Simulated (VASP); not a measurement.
# Li2GeF6 (P321) in VASP: electric field gradients with r2SCAN

Aim: the electric field gradients of Li2GeF6 with r2SCAN.

Program: VASP 6.6.1. These are calculated values, not measurements. Logs are shortened: lines on timing, memory, paths and dates and some standing lists are left out, and cuts for length are marked.

**1. The cell of the first run**

The structure is trigonal, space group P321 (No. 150). Conventional cell: a = 8.333 Å, b = 8.333 Å, c = 4.536 Å, α = 90.00°, β = 90.00°, γ = 120.00°. Li (site symmetry 2) has 6 F at 1.93 to 2.09 Å within 2.6 Å. Li (site symmetry 2) has 6 F at 1.96 to 2.12 Å within 2.6 Å. Ge (site symmetry 3) has 6 F at 1.81 Å within 2.4 Å. Within 2.4 Å of Ge (site symmetry 32) lie 6 F at 1.81 Å. F (site symmetry 1) has 1 Ge at 1.81 Å and 2 Li at 1.93 to 2.12 Å and 4 F at 2.46 to 2.59 Å within 2.6 Å. F (site symmetry 1) has 1 Ge at 1.81 Å and 2 Li at 2.00 to 2.07 Å within 2.4 Å. Within 2.4 Å of F (site symmetry 1) lie 1 Ge at 1.81 Å and 2 Li at 1.96 to 2.09 Å.

**2. Electric field gradients, r2SCAN**

POSCAR reads:

```
Li2GeF6
1.0
    8.3334207176      0.0000000000      0.0000000000
   -4.1667103588      7.2169540418      0.0000000000
    0.0000000000      0.0000000000      4.5355470001
Li Ge F
6 3 18
Direct
    0.7001537650      0.0000000000      0.0000000000
    0.6345118800      0.6345118800      0.5000000000
    0.0000000000      0.3654881200      0.5000000000
    0.3654881200      0.0000000000      0.5000000000
    0.0000000000      0.7001537650      0.0000000000
    0.2998462350      0.2998462350      0.0000000000
    0.6666666667      0.3333333333      0.0100283050
    0.3333333333      0.6666666667      0.9899716950
    0.0000000000      0.0000000000      0.5000000000
    0.0972463800      0.2069355300      0.7233149350
    0.1096891500      0.9027536200      0.7233149350
    0.7930644700      0.8903108500      0.7233149350
    0.4595206300      0.2224046300      0.7858079750
    0.7775953700      0.2371160000      0.7858079750
    0.7628840000      0.5404793700      0.7858079750
    0.2371160000      0.7775953700      0.2141920250
    0.5404793700      0.7628840000      0.2141920250
    0.2224046300      0.4595206300      0.2141920250
    0.4217475900      0.5488723000      0.7648723350
    0.4511277000      0.8728752900      0.7648723350
    0.1271247100      0.5782524100      0.7648723350
    0.8728752900      0.4511277000      0.2351276650
    0.5782524100      0.1271247100      0.2351276650
    0.5488723000      0.4217475900      0.2351276650
    0.2069355300      0.0972463800      0.2766850650
    0.9027536200      0.1096891500      0.2766850650
    0.8903108500      0.7930644700      0.2766850650
```

INCAR.step1 reads:

```
SYSTEM = Li2GeF6
PREC     = Accurate       ! precision mode
ENCUT    = 520            ! plane-wave cutoff, eV
ISMEAR   = -1             ! smearing method
SIGMA    = 0.02           ! smearing width, eV
LREAL    = Auto         
LASPH    = .True.         ! aspherical terms in the spheres
NELM     = 100            ! most SCF steps
NBANDS   = 112            ! bands
GGA      = PE             ! functional
ALGO     = Normal         ! electronic algorithm
EDIFF    = 1E-4           ! SCF threshold, eV
LWAVE    = .True.         ! write WAVECAR
LCHARG   = .False.        ! write CHGCAR
```

INCAR.step2 reads:

```
SYSTEM = Li2GeF6
PREC     = Accurate       ! precision mode
ENCUT    = 520            ! plane-wave cutoff, eV
EDIFF    = 1E-8           ! SCF threshold, eV
ISMEAR   = -1             ! smearing method
SIGMA    = 0.02           ! smearing width, eV
LREAL    = Auto         
LASPH    = .True.         ! aspherical terms in the spheres
NELM     = 100            ! most SCF steps
ALGO     = Normal         ! electronic algorithm
ISIF     = 2              ! what is computed and relaxed
LWAVE    = .False.        ! write WAVECAR
LCHARG   = .False.        ! write CHGCAR
METAGGA  = R2SCAN         ! meta-GGA
LMIXTAU  = .True.       
LEFG     = .True.       
NBANDS   = 112            ! bands
ISTART   = 1
```

KPOINTS reads:

```
Automatic mesh
0
Gamma
  4 4 5
  0 0 0
```

Potentials or basis: VASP PAW PBE potentials, release 64 (Li_sv, Ge_d, F).

On the command line:

```bash
> cat potpaw_PBE.64/Li_sv/POTCAR potpaw_PBE.64/Ge_d/POTCAR potpaw_PBE.64/F/POTCAR > POTCAR
> cp INCAR.step1 INCAR
> mpirun -np 1 vasp_std > vasp.out
> cp INCAR.step2 INCAR
> mpirun -np 1 vasp_std > vasp.out
```

OUTCAR:

```text
SYSTEM = Li2GeF6
   PREC = Accurate
   ENCUT = 520
   EDIFF = 1E-8
   ISMEAR = -1
   LREAL = Auto
   LASPH = .True.
   NELM = 100
   ISIF = 2
   METAGGA = R2SCAN
   ISTART = 1

 ion  position               nearest neighbor table
   1  0.700  0.000  0.000-  12 1.93  26 1.93  17 2.00  14 2.00  23 2.09  20 2.09
   2  0.635  0.635  0.500-  24 1.96  19 1.96  17 2.07  15 2.07  12 2.12  27 2.12
   3  0.000  0.365  0.500-  21 1.96  22 1.96  14 2.07  18 2.07  26 2.12  10 2.12
   4  0.365  0.000  0.500-  20 1.96  23 1.96  13 2.07  16 2.07  11 2.12  25 2.12
   5  0.000  0.700  0.000-  11 1.93  27 1.93  15 2.00  16 2.00  22 2.09  21 2.09
   6  0.300  0.300  0.000-  25 1.93  10 1.93  18 2.00  13 2.00  19 2.09  24 2.09
   7  0.667  0.333  0.010-  23 1.81  22 1.81  24 1.81  14 1.81  13 1.81  15 1.81
   8  0.333  0.667  0.990-  21 1.81  20 1.81  19 1.81  16 1.81  18 1.81  17 1.81
   9  0.000  0.000  0.500-  10 1.81  27 1.81  26 1.81  12 1.81  11 1.81  25 1.81
  10  0.097  0.207  0.723-   9 1.81   6 1.93   3 2.12
  11  0.110  0.903  0.723-   9 1.81   5 1.93   4 2.12
  12  0.793  0.890  0.723-   9 1.81   1 1.93   2 2.12
  13  0.460  0.222  0.786-   7 1.81   6 2.00   4 2.07
  14  0.778  0.237  0.786-   7 1.81   1 2.00   3 2.07
  15  0.763  0.540  0.786-   7 1.81   5 2.00   2 2.07
[... 10 lines left out ...]
  26  0.903  0.110  0.277-   9 1.81   1 1.93   3 2.12
  27  0.890  0.793  0.277-   9 1.81   5 1.93   2 2.12

  LATTYP: Found a hexagonal cell.
 ALAT       =     8.3334207176
 C/A-ratio  =     0.5442599328

  Lattice vectors:

 A1 = (   8.3334207176,   0.0000000000,   0.0000000000)
 A2 = (  -4.1667103588,   7.2169540418,   0.0000000000)
 A3 = (   0.0000000000,   0.0000000000,   4.5355470001)

Analysis of symmetry for initial positions (statically):
=====================================================================
 Subroutine PRICEL returns:
 Original cell was already a primitive cell.

 Routine SETGRP: Setting up the symmetry group for a
 hexagonal supercell.

 Subroutine GETGRP returns: Found  6 space group operations
 (whereof  6 operations were pure point group operations)
 out of a pool of 24 trial point group operations.

[... 1717 lines left out ...]
    104      11.8593      0.00000
    105      12.0628      0.00000
 [bands above 105 left out]

------------------------ aborting loop because EDIFF is reached ----------------------------------------

  FORCE on cell =-STRESS in cart. coord.  units (eV):
  Direction    XX          YY          ZZ          XY          YZ          ZX
  --------------------------------------------------------------------------------------
  -------------------------------------------------------------------------------------
  Total        0.5460257      0.5460257      0.3566366      0.0000000      0.0000000      0.0000000
  in kB        3.2071311      3.2071311      2.0947371      0.0000000      0.0000000      0.0000000
  external PRESSURE =       2.8363331 kB  Pullay stress =       0.0000000 kB

 VOLUME and BASIS-vectors are now :
 -----------------------------------------------------------------------------
  energy-cutoff  :      520.00
  volume of cell :      272.78
      direct lattice vectors                 reciprocal lattice vectors
     8.333420718  0.000000000  0.000000000     0.119998742  0.069281306  0.000000000
    -4.166710359  7.216954042  0.000000000     0.000000000  0.138562612  0.000000000
     0.000000000  0.000000000  4.535547000     0.000000000  0.000000000  0.220480573

 POSITION                                       TOTAL-FORCE (eV/Angst)
 -----------------------------------------------------------------------------------
      5.83468      0.00000      0.00000         0.024135      0.000000      0.000000
      2.64383      4.57924      2.26777        -0.014154     -0.024515      0.000000
     -1.52288      2.63771      2.26777        -0.014154      0.024515      0.000000
      3.04577      0.00000      2.26777         0.028308      0.000000      0.000000
     -2.91734      5.05298      0.00000        -0.012067      0.020901      0.000000
      1.24937      2.16398      0.00000        -0.012067     -0.020901      0.000000
[... 19 lines left out ...]
      7.06598      0.79162      1.25492        -0.007565     -0.001323     -0.001799
      4.11486      5.72351      1.25492         0.004929     -0.005890     -0.001799
 -----------------------------------------------------------------------------------
    total drift:                               -0.000003     -0.000006      0.000001

  FREE ENERGIE OF THE ION-ELECTRON SYSTEM (eV)
  ---------------------------------------------------
  free  energy   TOTEN  =      -191.7307769570 eV

  energy  without entropy=     -191.7307769570  energy(sigma->0) =     -191.73077696

 Electric field gradients (V/A^2)
---------------------------------------------------------------------
 ion       V_xx      V_yy      V_zz      V_xy      V_xz      V_yz
---------------------------------------------------------------------
   1       0.091     0.333    -0.424    -0.003     0.000     0.054
   2      -0.011     0.227    -0.216     0.206    -0.007     0.004
   3      -0.010     0.225    -0.214    -0.212     0.007     0.004
   4       0.349    -0.135    -0.214    -0.004    -0.000    -0.009
   5       0.275     0.149    -0.424     0.104    -0.047    -0.027
   6       0.275     0.150    -0.425    -0.109     0.047    -0.027
[... 19 lines left out ...]
  26      28.055   -17.986   -10.069   -64.190    85.873   -35.091
  27     -62.061    72.131   -10.070    12.156   -12.547    91.914
---------------------------------------------------------------------

 Electric field gradients after diagonalization (V/A^2)
 (convention: |V_zz| > |V_xx| > |V_yy|)
----------------------------------------------------------------------
 ion       V_xx      V_yy      V_zz     asymmetry (V_yy - V_xx)/ V_zz
----------------------------------------------------------------------
   1       0.337     0.091    -0.428       0.576
   2      -0.217    -0.129     0.346       0.255
   3      -0.215    -0.134     0.349       0.233
   4      -0.215    -0.134     0.349       0.233
   5       0.337     0.091    -0.428       0.576
   6       0.342     0.087    -0.429       0.595
[... 19 lines left out ...]
  26     -83.436   -48.341   131.778       0.266
  27     -83.435   -48.340   131.774       0.266
----------------------------------------------------------------------

           NMR quadrupolar parameters

 Cq : quadrupolar parameter    Cq=e*Q*V_zz/h
 eta: asymmetry parameters     (V_yy - V_xx)/ V_zz
 Q  : nuclear electric quadrupole moment in mb (millibarn)
----------------------------------------------------------------------
 ion       Cq(MHz)       eta       Q (mb)
----------------------------------------------------------------------
   1      -0.001       0.576       1.000
   2       0.001       0.255       1.000
   3       0.001       0.233       1.000
   4       0.001       0.233       1.000
   5      -0.001       0.576       1.000
   6      -0.001       0.595       1.000
[... 19 lines left out ...]
  26       0.319       0.266       1.000
  27       0.319       0.266       1.000
----------------------------------------------------------------------
```

It took 29 min on 1 thread of AMD EPYC 9R45 (Zen 5), shared host; peak memory 0.55 GiB.

Results:

- Free energy: -191.7308 eV
- Largest force: 0.028 eV/Å
- Band gap on the k mesh: 7.43 eV
- Largest electric field gradient by atom: Li -0.4, +0.3 (each value once); Ge +9.1; F +131.8, +134.2, +135.2 (each value once) V/Å²

Forces in eV/Å, atoms in the order of the input:
```
Li   0.024  0.000  0.000
Li  -0.014 -0.025  0.000
Li  -0.014  0.025  0.000
Li   0.028  0.000  0.000
Li  -0.012  0.021  0.000
Li  -0.012 -0.021  0.000
Ge   0.000  0.000  0.013
Ge   0.000  0.000 -0.013
Ge   0.000  0.000  0.000
F    0.005  0.006  0.002
F    0.003 -0.007  0.002
F   -0.008  0.001  0.002
F   -0.003 -0.006 -0.017
F    0.007  0.001 -0.017
F   -0.004  0.005 -0.017
F   -0.003  0.006  0.017
F    0.007 -0.001  0.017
F   -0.004 -0.005  0.017
F    0.002  0.000  0.006
F   -0.001  0.002  0.006
F   -0.001 -0.002  0.006
F    0.002  0.000 -0.006
F   -0.001 -0.002 -0.006
F   -0.001  0.002 -0.006
F    0.003  0.007 -0.002
F   -0.008 -0.001 -0.002
F    0.005 -0.006 -0.002
```

Electric field gradients, principal values (V/Å²):
```csv
atom,least,middle,greatest (by size)
1 Li,0.091,0.337,-0.428
2 Li,-0.129,-0.217,0.346
3 Li,-0.134,-0.215,0.349
4 Li,-0.134,-0.215,0.349
5 Li,0.091,0.337,-0.428
6 Li,0.087,0.342,-0.429
7 Ge,-4.532,-4.537,9.068
8 Ge,-4.532,-4.537,9.068
9 Ge,-4.558,-4.565,9.123
10 F,-48.336,-83.438,131.773
11 F,-48.341,-83.436,131.778
12 F,-48.340,-83.435,131.774
13 F,-48.194,-85.960,134.155
14 F,-48.198,-85.960,134.159
15 F,-48.199,-85.956,134.156
16 F,-48.198,-85.960,134.159
17 F,-48.199,-85.956,134.156
18 F,-48.194,-85.960,134.155
19 F,-49.521,-85.677,135.198
20 F,-49.522,-85.675,135.197
21 F,-49.520,-85.676,135.196
22 F,-49.522,-85.675,135.197
23 F,-49.520,-85.676,135.196
24 F,-49.521,-85.677,135.198
25 F,-48.336,-83.438,131.773
26 F,-48.341,-83.436,131.778
27 F,-48.340,-83.435,131.774
```

Caveat: the cutoff is under 1.25 times the usual one of these potentials, so pressure, stress and relaxed cells hold a basis-set (Pulay) error; without QUAD_EFG the Cq values of the log hold for a quadrupole moment of 1 mb, not for the nuclei; the PAW data sets were made with another functional, which shifts forces and pressure a little. A k mesh can miss the band edges.
